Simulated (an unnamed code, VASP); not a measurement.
# InH3O3 (R-3) in two plane-wave programs, part 3 of 3

Aim: how closely do two programs agree when they are given the same cell, functional and k mesh? Of the first pair: The structure shown is the start of the unnamed-code relaxation below; VASP solves that cell, so the two are compared at the walk's first step.

VASP 6.6.1 and the unnamed code.

So far. Step 3 (VASP: single point, r2SCAN, start cell, pair 1): The run ends at a pressure of 0.04 GPa, with forces up to 0.024 eV/Å.

### 6. VASP: single point, r2SCAN, relaxed cell, pair 2

Level of this step: r2SCAN; plane waves and PAW (In_d, H, O) (VASP).

The same cell, functional, mesh and smearing now go to VASP, with its own data sets.

Input file INCAR:

```
SYSTEM = InH3O3
PREC = Accurate
ENCUT = 660
EDIFF = 1E-06
NELM = 120
ISMEAR = -1
SIGMA = 0.01
LREAL = .FALSE.
ALGO = Normal
METAGGA = R2SCAN
LASPH = .TRUE.
NBANDS = 88
LORBIT = 11
LWAVE = .FALSE.
LCHARG = .FALSE.
ISIF = 2
GGA_COMPAT = .FALSE.
EFERMI = MIDGAP
LMIXTAU = .TRUE.
KPAR = 4
```

Input file POSCAR:

```
InH3O3
1.0
    5.6620706520      3.2689979984      2.2869436602
   -5.6620706520      3.2689979984      2.2869436602
    0.0000000000     -6.5379960469      2.2869435886
In H O
4 12 12
Direct
    0.0000000000      0.0000000000      0.5000000000
    0.5000000000      0.0000000000      1.0000000000
    0.0000000000      0.5000000000      1.0000000000
    0.5000000000      0.5000000000      0.5000000000
    0.8260586442      0.2737285245      0.4485022818
    0.1739413558      0.7262714755      0.5514977182
    0.0453967915      0.3568754400      0.3110392228
    0.9546032085      0.6431245600      0.6889607772
    0.2737285245      0.4485022818      0.8260586442
    0.7262714755      0.5514977182      0.1739413558
    0.3568754400      0.3110392228      0.0453967915
    0.6431245600      0.6889607772      0.9546032085
    0.4485022818      0.8260586442      0.2737285245
    0.5514977182      0.1739413558      0.7262714755
    0.3110392228      0.0453967915      0.3568754400
    0.6889607772      0.9546032085      0.6431245600
    0.8305082697      0.1565621642      0.3239511115
    0.1694917303      0.8434378358      0.6760488885
    0.1684499748      0.4867551165      0.3165390728
    0.8315500252      0.5132448835      0.6834609272
    0.1565621642      0.3239511115      0.8305082697
    0.8434378358      0.6760488885      0.1694917303
    0.4867551165      0.3165390728      0.1684499748
    0.5132448835      0.6834609272      0.8315500252
    0.3239511115      0.8305082697      0.1565621642
    0.6760488885      0.1694917303      0.8434378358
    0.3165390728      0.1684499748      0.4867551165
    0.6834609272      0.8315500252      0.5132448835
```

Input file KPOINTS:

```
Automatic mesh
0
Gamma
5 5 5
0 0 0
```

PAW data sets: In_d, H and O (PBE family, release 64).

On the command line:

```bash
$ mpirun -np 4 vasp_std
```

Log:

```text
[banner, memory and clock lines left out]
running    4 mpi-ranks, on    1 nodes
[...]
[... a notice as in an earlier step ...]

 [... a notice as in an earlier step ...]

 LDA part: xc-table for (None), standard interpolation
 POSCAR, INCAR and KPOINTS ok, starting setup
[...]
entering main loop
       N       E                     dE             d eps       ncg     rms          rms(c)
DAV:   1     0.209717112377E+04    0.20972E+04   -0.71666E+04  4152   0.225E+03
DAV:   2     0.203049937990E+03   -0.18941E+04   -0.17724E+04  4368   0.654E+02
DAV:   3    -0.252794551033E+03   -0.45584E+03   -0.43803E+03  4344   0.280E+02
DAV:   4    -0.296436560762E+03   -0.43642E+02   -0.43146E+02  5512   0.923E+01
[...]
DAV:  20    -0.242030948249E+03   -0.85574E-05   -0.36728E-06  3672   0.102E-02    0.229E-03
DAV:  21    -0.242030961871E+03   -0.13621E-04   -0.46116E-06  4048   0.120E-02    0.125E-03
DAV:  22    -0.242030962086E+03   -0.21537E-06   -0.96822E-07  2944   0.632E-03
   1 F= -.24203096E+03 E0= -.24203096E+03  d E =0.000000E+00
```

Parts of OUTCAR (step 6):

```text
  Total        0.4089402      0.4089402      0.4376084      0.0000298     -0.0000000     -0.0000000
  in kB        2.5797268      2.5797268      2.7605755      0.0001881     -0.0000000     -0.0000000
  external PRESSURE =       2.6400097 kB  Pullay stress =       0.0000000 kB

 POSITION                                       TOTAL-FORCE (eV/Angst)
 -----------------------------------------------------------------------------------
      0.00000     -3.26900      1.14347         0.000000     -0.000000     -0.000000
      2.83104      1.63450      1.14347         0.000000     -0.000000     -0.000000
     -2.83104      1.63450      1.14347         0.000000     -0.000000     -0.000000
      0.00000     -0.00000      3.43042         0.000000     -0.000000     -0.000000
      3.12733      0.66290      3.54085        -0.105848     -0.062514      0.086741
     -3.12733     -0.66290      3.31998         0.105848      0.062514     -0.086741
     -1.76361     -0.71855      1.63130         0.000562     -0.113604     -0.078573
      1.76361      0.71855      5.22953        -0.000562      0.113604      0.078573
     -0.98958     -3.03980      3.54085        -0.001215      0.122924      0.086741
      0.98958      3.03980      3.31998         0.001215     -0.122924     -0.086741
      0.25953      1.88661      1.63130        -0.098665      0.056315     -0.078573
     -0.25953     -1.88661      5.22953         0.098665     -0.056315      0.078573
     -2.13775      2.37690      3.54085         0.107063     -0.060410      0.086741
      2.13775     -2.37690      3.31998        -0.107063      0.060410     -0.086741
[...]
-----------------------------------------------------------------------------------
    total drift:                               -0.000000     -0.000000      0.000000

  FREE ENERGIE OF THE ION-ELECTRON SYSTEM (eV)
  ---------------------------------------------------
  free  energy   TOTEN  =      -242.0309620861 eV

  energy  without entropy=     -242.0309620861  energy(sigma->0) =     -242.03096209

[... 1 part as in an earlier step ...]

[... 2 further parts left out ...]
[key lines of the parts left out:]
E-fermi :   3.0932
```

The run ends at a pressure of 0.26 GPa, with forces up to 0.15 eV/Å.

### 7. Comparison

What differs besides the data sets and the points named for the pairs above, as far as they apply: the cutoff is 500 eV in the unnamed code and 660 eV in VASP; the unnamed code's pressure holds a Pulay correction, VASP's none. Total energies have different zeros and are not compared.

Both answers:

```csv
quantity,unnamed code,VASP,difference
pressure (GPa),0.00,0.26,-0.27
gap on the k mesh (eV),3.579,3.589,-0.010
```

Forces on 7 of the 28 atoms, those with the largest forces and the largest differences (eV/Å; atoms numbered as in POSCAR):

```csv
atom,"unnamed code x, y, z","VASP x, y, z"
H5,"-0.001, 0.001, 0.002","-0.106, -0.063, 0.087"
H6,"0.001, -0.001, -0.002","0.106, 0.063, -0.087"
H9,"0.001, 0.000, 0.002","-0.001, 0.123, 0.087"
H10,"-0.001, 0.000, -0.002","0.001, -0.123, -0.087"
H13,"0.000, -0.001, 0.002","0.107, -0.060, 0.087"
H14,"0.000, 0.001, -0.002","-0.107, 0.060, -0.087"
H16,"0.000, 0.001, -0.002","-0.098, -0.057, 0.079"
```

The forces differ by 64 meV/Å r.m.s., where the r.m.s. force is 0.001 eV/Å in the unnamed code and 0.064 eV/Å in VASP: the atoms lie near their places of rest in the unnamed code, so a percentage would say little (all taken over all components). A gap on the mesh is an upper bound, since the band edges may lie between its points.

### 8. What came out

* r.m.s. force difference (single point, r2SCAN, start cell, pair 1): 63 meV/Å
* r.m.s. force difference (single point, r2SCAN, relaxed cell, pair 2): 64 meV/Å

The r.m.s. force difference is 64 meV/Å (single point, r2SCAN, relaxed cell, pair 2), beyond the 12 meV/Å picked in this series as the mark of a large difference. What causes the difference of the single point, r2SCAN, start cell, pair 1 pair stays open here. What causes the difference of the single point, r2SCAN, relaxed cell, pair 2 pair stays open here. Such differences can come from data sets, numerical settings and the points named under the comparisons, not from the functional's error against experiment.

[Lines on the potential files, build, host, timing and source positions are cut from VASP's logs without a mark.]

[Logs are printed without paths, hosts, clocks, repeated set-up lines and the standing remarks that a program may print on its own settings, such as how far it seeks lower states.]

[Hosts, paths, dates, database ids (printed as entryN), source tags and the programs' standing remarks are cut or masked in the printed files.]

[VASP runs that did not converge can be left out without a line of their own.]
